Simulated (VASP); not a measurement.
# Be31C17 (a cell with a defect) (C_Be) in VASP: single point with LDA

Aim: the single point of Be31C17 (a cell with a defect) (C_Be) with LDA.

Everything below comes from runs of VASP 6.6.1. Logs are shortened: lines on timing, memory, paths and dates and some standing lists are left out, and cuts for length are marked.

## (1) The cell of the first run

The cell holds a defect, 48 atoms: a = 7.393 Å, b = 7.393 Å, c = 7.393 Å, α = 109.47°, β = 109.47°, γ = 109.47°.

## (2) Single point, LDA, collinear spin

INCAR reads:

```
SYSTEM = Be31C17
PREC     = Accurate       ! precision mode
ENCUT    = 520            ! plane-wave cutoff, eV
EDIFF    = 1E-6           ! SCF threshold, eV
ISMEAR   = 0              ! smearing method
SIGMA    = 0.01           ! smearing width, eV
LREAL    = Auto         
LASPH    = .TRUE.         ! aspherical terms in the spheres
NELM     = 150            ! most SCF steps
ALGO     = Normal         ! electronic algorithm
ISIF     = 2              ! what is computed and relaxed
LWAVE    = .FALSE.        ! write WAVECAR
LCHARG   = .TRUE.         ! write CHGCAR
ISPIN    = 2              ! spin polarisation
MAGMOM   = 0.01 0 0.01 0 0 0.01 0 0 0 0 0 0 0.01 0 0 0 0 0 0 0 0 0 0 0 0 0.01 0 0 0 0 0 0.23 0.01 0 0.02 0.01 0.01 0.04 0.03 0 0 0 0 0.05 0 0 0.01 0 ! initial moments
LORBIT   = 11             ! projections on sites
NUPDOWN  = 1.0            ! fixed moment
GGA      = CA             ! functional
LELF     = .TRUE.         ! ELF
LVHAR    = .TRUE.       
NELECT   = 131.0        
NBANDS   = 99             ! bands
```

KPOINTS reads:

```
Automatic mesh
0
Gamma
  1 1 1
  0.25 0.25 0.25
```

POSCAR reads:

```
Be31C17
1.0
   -4.2683147800      4.2683147800      4.2683147800
    4.2683147800     -4.2683147800      4.2683147800
    4.2683147800      4.2683147800     -4.2683147800
Be C
31 17
Direct
   -0.0014305874     -0.0077217863      0.2454471946
    0.0048140152      0.2551554727     -0.0060096663
    0.0011597061      0.5034441565      0.7509948710
    0.0122253745      0.7493318265      0.5007558695
    0.2556176855      0.0061880276      0.0021927158
    0.2529184405      0.2466618686      0.7535337408
    0.2657976400      0.7554887108      0.2548603749
    0.5124578762      0.0033254172      0.7471786234
    0.4992398911      0.2581529821      0.5011445567
    0.5035150456      0.5149951376      0.2548900535
    0.5121703750      0.7633444927      0.0085223450
    0.7300014848     -0.0205248627      0.5008871063
    0.7512283805      0.2535913128      0.2501416568
    0.7522583329      0.5047387323     -0.0026839788
    0.7501707119      0.7614671139      0.7470156645
    0.0027564937     -0.0026520975      0.7470116568
   -0.0229569473      0.2242650411      0.5002783318
    0.0082904562      0.5012430500      0.2422218917
    0.0049902751      0.7544758086     -0.0008548290
    0.2514239254     -0.0023850470      0.5005388273
    0.2478636348      0.2608543208      0.2478764750
    0.2561072894      0.5067725645     -0.0081811297
    0.2685525773      0.7589688572      0.7594661819
    0.5032030878      0.0080650855      0.2552730666
    0.5063518023      0.2561831288      0.0014600582
    0.4930610287      0.5179068328      0.7507920938
    0.3781310901      0.6297098217      0.5028598945
    0.7675150997      0.0191492253      0.0113044533
    0.7486430424      0.2536837164      0.7462027022
    0.7452519121      0.5016024568      0.5012825351
    0.7562095187      0.7507497703      0.2538091417
    0.2015930347      0.4344643247      0.5175082584
    0.0086715425      0.0069530626      0.0036744292
   -0.0025200193      0.2468255009      0.7470143199
    0.0140816979      0.4888109787      0.4999342448
    0.0047503723      0.7511139747      0.2482888698
    0.2568499285      0.0031903190      0.7525933885
    0.2374778618      0.2403946306      0.4951901337
    0.2485129767      0.5002405939      0.2207324079
    0.2540121562      0.7561294767     -0.0020234298
    0.4989322004      0.0165565663      0.5003437526
    0.5042790152      0.2573188168      0.2506687158
    0.5035692971      0.5034158706     -0.0042637882
    0.5346329002      0.7884655871      0.7850188898
    0.7511676773      0.0008716046      0.2541908827
    0.7567433475      0.2601339591      0.0031049166
    0.7528058083      0.5069364102      0.7498810274
    0.7677787111      0.7469589383      0.5001450089
```

Potentials or basis: VASP PAW LDA potentials, release 64 (Be, C).

Command:

```
> cat potpaw_LDA.64/Be/POTCAR potpaw_LDA.64/C/POTCAR > POTCAR
> mpirun -np 1 vasp_std > vasp.out
```

OUTCAR:

```text
SYSTEM = Be31C17
   PREC = Accurate
   ENCUT = 520
   EDIFF = 1E-6
   ISMEAR = 0
   LREAL = Auto
   LASPH = .TRUE.
   NELM = 150
   ISIF = 2
   ISPIN = 2
   LORBIT = 11
   NUPDOWN = 1.0
   GGA = CA
   NELECT = 131.0

 ion  position               nearest neighbor table
   1  0.999  0.992  0.245-  36 1.81  38 1.82  33 1.85  45 1.87  19 2.09  31 2.10  28 2.11  20 2.15
                            17 2.18  21 2.20
   2  0.005  0.255  0.994-  39 1.77  34 1.79  33 1.87  46 1.87  18 2.10  28 2.10  21 2.10  29 2.15
                            16 2.15  22 2.16
   3  0.001  0.503  0.751-  47 1.84  40 1.85  35 1.86  34 1.88  22 2.10  19 2.11  29 2.12  30 2.15
                            17 2.17  23 2.20
   4  0.012  0.749  0.501-  48 1.80  37 1.85  36 1.85  35 1.93  20 2.08  18 2.15  16 2.15  31 2.15
                            23 2.16  30 2.20
   5  0.256  0.006  0.002-  33 1.83  40 1.83  37 1.84  42 1.84  24 2.13  19 2.13  16 2.13  25 2.14
                            23 2.15  21 2.17
   6  0.253  0.247  0.754-  37 1.81  43 1.85  38 1.86  34 1.87  25 2.10  16 2.10  22 2.12  20 2.14
                            17 2.17  26 2.20
   7  0.266  0.755  0.255-  39 1.77  41 1.83  40 1.87  36 1.90  24 2.09  18 2.13  20 2.15  22 2.15
                            19 2.20  27 2.36
   8  0.512  0.003  0.747-  44 1.75  41 1.83  46 1.87  37 1.90  29 2.08  23 2.14  20 2.14  28 2.15
                            25 2.19  27 2.35
   9  0.499  0.258  0.501-  41 1.78  47 1.85  42 1.86  38 1.88  30 2.09  29 2.13  24 2.13  21 2.17
[... 71 lines left out ...]
  47  0.753  0.507  0.750-  30 1.81  14 1.84   3 1.84  19 1.85   9 1.85  29 1.85  15 1.90  26 1.95

  48  0.768  0.747  0.500-  30 1.77   4 1.80  31 1.80  16 1.81  12 1.83  10 1.84  15 1.84

  LATTYP: Found a body centered cubic cell.
 ALAT       =     8.5366295600

  Lattice vectors:

 A1 = (  -4.2683147800,   4.2683147800,   4.2683147800)
 A2 = (   4.2683147800,  -4.2683147800,   4.2683147800)
 A3 = (   4.2683147800,   4.2683147800,  -4.2683147800)

Analysis of symmetry for initial positions (statically):
=====================================================================
 Subroutine PRICEL returns:
 Original cell was already a primitive cell.

 Routine SETGRP: Setting up the symmetry group for a
 body centered cubic supercell.

 Subroutine GETGRP returns: Found  1 space group operations
 (whereof  1 operations were pure point group operations)
 out of a pool of 48 trial point group operations.

The static configuration has the point symmetry C_1 .

Analysis of symmetry for dynamics (positions and initial velocities):
=====================================================================
 Subroutine PRICEL returns:
 Original cell was already a primitive cell.

 Routine SETGRP: Setting up the symmetry group for a
 body centered cubic supercell.

 Subroutine GETGRP returns: Found  1 space group operations
 (whereof  1 operations were pure point group operations)
 out of a pool of 48 trial point group operations.

The dynamic configuration has the point symmetry C_1 .

Analysis of structural, dynamic, and magnetic symmetry:
=====================================================================
 Subroutine PRICEL returns:
 Original cell was already a primitive cell.

 Routine SETGRP: Setting up the symmetry group for a
 body centered cubic supercell.

 Subroutine GETGRP returns: Found  1 space group operations
 (whereof  1 operations were pure point group operations)
 out of a pool of 48 trial point group operations.

The overall configuration has the point symmetry C_1 .

 Subroutine INISYM returns: Found  1 space group operations
 (whereof  1 operations are pure point group operations),
 and found     1 'primitive' translations

----------------------------------------------------------------------------------------

                                     Primitive cell

  volume of cell :     311.0494

  direct lattice vectors                    reciprocal lattice vectors
    -4.268314780  4.268314780  4.268314780     0.000000000  0.117142251  0.117142251
[... 151 lines left out ...]
   LASPH  =      T    aspherical Exc in radial PAW
   ENCUT  =  520.0 eV  38.22 Ry    6.18 a.u.  13.75 13.75 13.75*2*pi/ulx,y,z
   NELM   =    150;   NELMIN=  2; NELMDL= -5     # of ELM steps
   EDIFF  = 0.1E-05   stopping-criterion for ELM
   LREAL  =      T    real-space projection
   EDIFFG = 0.1E-04   stopping-criterion for IOM
   NSW    =      0    number of steps for IOM
   IBRION =     -1    ionic relax: 0-MD 1-quasi-New 2-CG
   NFREE  =      0    steps in history (QN), initial steepest desc. (CG)
   ISIF   =      2    stress and relaxation
   ISYM   =      2    0-nonsym 1-usesym 2-fastsym
   POTIM  = 0.5000    time-step for ionic-motion
   TEBEG  =    0.0;   TEEND  =   0.0 temperature during run
   PSTRESS=    0.0 pullay stress
   NELECT =     131.0000    total number of electrons
   NUPDOWN=       1.0000    fix difference up-down
   EMIN   =  10.00;   EMAX   =-10.00  energy-range for DOS
   EFERMI =   0.00;   METHOD = LEGACY
   ISMEAR =     0;   SIGMA  =   0.01  broadening in eV -4-tet -1-fermi 0-gaus
   EFERMI_NEDOS =   21; number of points for ismear=-14 and -15
   IALGO  =     38    algorithm
   IMIX   =      4    mixing-type and parameters
     AMIX     =   0.40;   BMIX     =  1.00
     AMIX_MAG =   1.60;   BMIX_MAG =  1.00
  volume/ion in A,a.u.               =       6.48        43.73
  Fermi-wavevector in a.u.,A,eV,Ry     =   1.227125  2.318930 20.488141  1.505836
  Thomas-Fermi vector in A             =   2.362100
   LORBIT       =     11    0 simple, 1 ext, 2 COOP (PROOUT), +10 PAW based schemes
   GGA     = CA    functional components
   LHFCALC =     F    Hartree Fock is set to
   AEXX    =    0.0000 exact exchange contribution
   IVDW    =     0    specifies the selected vdW correction
   LEPSILON=     F    determine dielectric tensor
   LRPA    =     F    only Hartree local field effects (RPA)
 spin polarized calculation
 Gauss-broadening in eV      SIGMA  =   0.01
  energy-cutoff  :      520.00
  volume of cell :      311.05
 maximum number of plane-waves:      8328
 NGX is ok and might be reduce to    54
   NGX = 27   NGY = 27   NGZ = 27

 number of electron     131.0000000 magnetization       0.9999919

 Free energy of the ion-electron system (eV)
  ---------------------------------------------------
  ext. energy  EPLUGINS =         0.00000000
  ---------------------------------------------------
  free energy    TOTEN  =      -300.26210993 eV

  energy without entropy =     -300.26210993  energy(sigma->0) =     -300.26210993

 E-fermi :   7.8614     XC(G=0): -11.7480

 val. band max:        8.8493397037   @ k =   0.2500   0.2500   0.2500
 cond. band min:       9.3522898259   @ k =   0.2500   0.2500   0.2500
 fundamental gap:      0.5029501222
 Fermi energy:         8.8987600637

 spin component 1

 k-point     1 :       0.2500    0.2500    0.2500
  band No.  band energies     occupation
      1      -8.7005      1.00000
      2      -6.4568      1.00000
      3      -6.3094      1.00000
      4      -6.1166      1.00000
      5      -5.2564      1.00000
      6      -5.1617      1.00000
[... 69 lines left out ...]
     76      11.9047      0.00000
     77      12.2740      0.00000
 Fermi energy:         7.8614148836

 spin component 2

 k-point     1 :       0.2500    0.2500    0.2500
  band No.  band energies     occupation
      1      -8.4569      1.00000
      2      -6.4108      1.00000
      3      -6.2879      1.00000
      4      -6.0996      1.00000
      5      -5.2027      1.00000
      6      -5.0893      1.00000
[... 69 lines left out ...]
     76      11.9370      0.00000
     77      12.3160      0.00000
 [bands above 77 left out]

------------------------ aborting loop because EDIFF is reached ----------------------------------------

  FORCE on cell =-STRESS in cart. coord.  units (eV):
  Direction    XX          YY          ZZ          XY          YZ          ZX
  --------------------------------------------------------------------------------------
  -------------------------------------------------------------------------------------
  Total       14.6127660     12.3827561     29.1522441      6.6275471     -1.3229375      3.3562108
  in kB       75.2685759     63.7820671    150.1596551     34.1376868     -6.8142898     17.2874327
  external PRESSURE =      96.4034327 kB  Pullay stress =       0.0000000 kB

 VOLUME and BASIS-vectors are now :
 -----------------------------------------------------------------------------
  energy-cutoff  :      520.00
  volume of cell :      311.05
      direct lattice vectors                 reciprocal lattice vectors
    -4.268314780  4.268314780  4.268314780     0.000000000  0.117142251  0.117142251
     4.268314780 -4.268314780  4.268314780     0.117142251  0.000000000  0.117142251
     4.268314780  4.268314780 -4.268314780     0.117142251  0.117142251  0.000000000

 POSITION                                       TOTAL-FORCE (eV/Angst)
 -----------------------------------------------------------------------------------
      1.02079      1.07450      7.44992        -0.002977     -0.001848      0.000001
      5.31120      3.17413     -3.13303        -0.001435     -0.000701     -0.000430
      5.34939      1.06157     -1.05167         0.005822      0.001087     -0.002558
      5.28359     -1.00882      1.11318        -0.000751      0.002455     -0.000704
     -1.05529      1.07400      1.10811         0.001521     -0.000001     -0.000589
      3.18961      3.24302     -1.08395         0.000695      0.001811     -0.000462
[... 40 lines left out ...]
      2.15128      4.25018      2.17625         0.002008      0.002906      0.003284
      2.04591      2.22364      4.33060         0.003641     -0.002238     -0.005160
 -----------------------------------------------------------------------------------
    total drift:                                0.001005      0.004513      0.014420

  FREE ENERGIE OF THE ION-ELECTRON SYSTEM (eV)
  ---------------------------------------------------
  free  energy   TOTEN  =      -300.2621099321 eV

  energy  without entropy=     -300.2621099321  energy(sigma->0) =     -300.26210993

 total charge

# of ion       s       p       d       tot
------------------------------------------
    1        0.446   0.929   0.000   1.375
    2        0.453   0.955   0.000   1.407
    3        0.435   0.895   0.000   1.330
    4        0.438   0.903   0.000   1.340
    5        0.439   0.920   0.000   1.359
    6        0.440   0.909   0.000   1.349
[... 40 lines left out ...]
   47        0.799   1.730   0.000   2.529
   48        0.804   1.743   0.000   2.547
--------------------------------------------------
tot         27.363  57.880   0.000  85.242

 magnetization (x)

# of ion       s       p       d       tot
------------------------------------------
    1        0.007   0.017   0.000   0.024
    2        0.001   0.001   0.000   0.001
    3        0.005   0.010   0.000   0.014
    4       -0.000  -0.000   0.000  -0.000
    5        0.004   0.000   0.000   0.005
    6        0.006   0.013   0.000   0.019
[... 40 lines left out ...]
   47        0.003   0.008   0.000   0.011
   48       -0.000   0.000   0.000   0.000
--------------------------------------------------
tot          0.094   0.496   0.000   0.591
```

Run time: 2.1 min. Hardware: 1 thread of AMD EPYC 9R45 (Zen 5), shared host; peak memory 0.34 GiB.

What came out:

```
Free energy                                           : -300.2621 eV
Largest force                                         : 0.043 eV/Å
Net moment                                            : 1.00 μB per cell
Site moments                                          : Be +0.02, +0.00, +0.01, -0.00; C +0.27, +0.01, +0.00, +0.02, +0.04, +0.03, +0.05 μB
Valence electrons inside the program's atomic spheres : Be 1.38, 1.41, 1.33, 1.34, 1.36, 1.35, 1.32, 1.37, 1.31, 1.26, 1.47, 1.27, 1.42, 1.30, 1.25, 1.44, 1.45; C 2.57, 2.54, 2.55, 2.50, 2.61, 2.53, 2.62
```

Forces on the atoms (eV/Å):
```
Be  -0.003 -0.002  0.000
Be  -0.001 -0.001  0.000
Be   0.006  0.001 -0.003
Be  -0.001  0.002 -0.001
Be   0.002  0.000 -0.001
Be   0.001  0.002  0.000
Be  -0.002  0.004  0.000
Be  -0.006 -0.001 -0.002
Be   0.003 -0.001  0.003
Be   0.003  0.001  0.003
Be   0.003  0.004 -0.002
Be  -0.002  0.000 -0.008
Be   0.001 -0.005 -0.001
Be   0.000 -0.004 -0.002
Be  -0.002 -0.005  0.002
Be   0.000  0.000 -0.003
Be  -0.003  0.001 -0.011
Be   0.000  0.001  0.003
Be  -0.001 -0.002 -0.002
Be   0.001  0.001 -0.001
Be   0.004  0.001 -0.001
Be  -0.002 -0.001  0.003
Be   0.001  0.001  0.003
Be   0.000 -0.001  0.000
Be   0.003 -0.001 -0.001
Be   0.001 -0.001  0.000
Be   0.000 -0.005  0.016
Be   0.002  0.003  0.002
Be   0.000  0.000  0.001
Be  -0.001  0.000  0.001
Be   0.000 -0.001 -0.004
C    0.009 -0.009  0.022
C    0.002  0.001  0.001
C   -0.003  0.000  0.000
C    0.021 -0.022 -0.009
C   -0.002  0.000  0.006
C   -0.002  0.004  0.004
C   -0.032  0.026 -0.012
C    0.009  0.011 -0.001
C   -0.002 -0.001  0.004
C   -0.005  0.005 -0.012
C   -0.002 -0.003  0.005
C   -0.001 -0.002 -0.002
C   -0.005 -0.007  0.002
C    0.003  0.002  0.000
C   -0.001  0.000  0.001
C    0.002  0.003  0.003
C    0.004 -0.002 -0.005
```

Caveat: the k points lie up to 1.04 Å⁻¹ apart; the cell carries a net charge on a neutralising background, which shifts energy and pressure; the cell is charged against a uniform background, so pressure and absolute levels hang on convention; the total moment is fixed, so each spin has its own Fermi level.
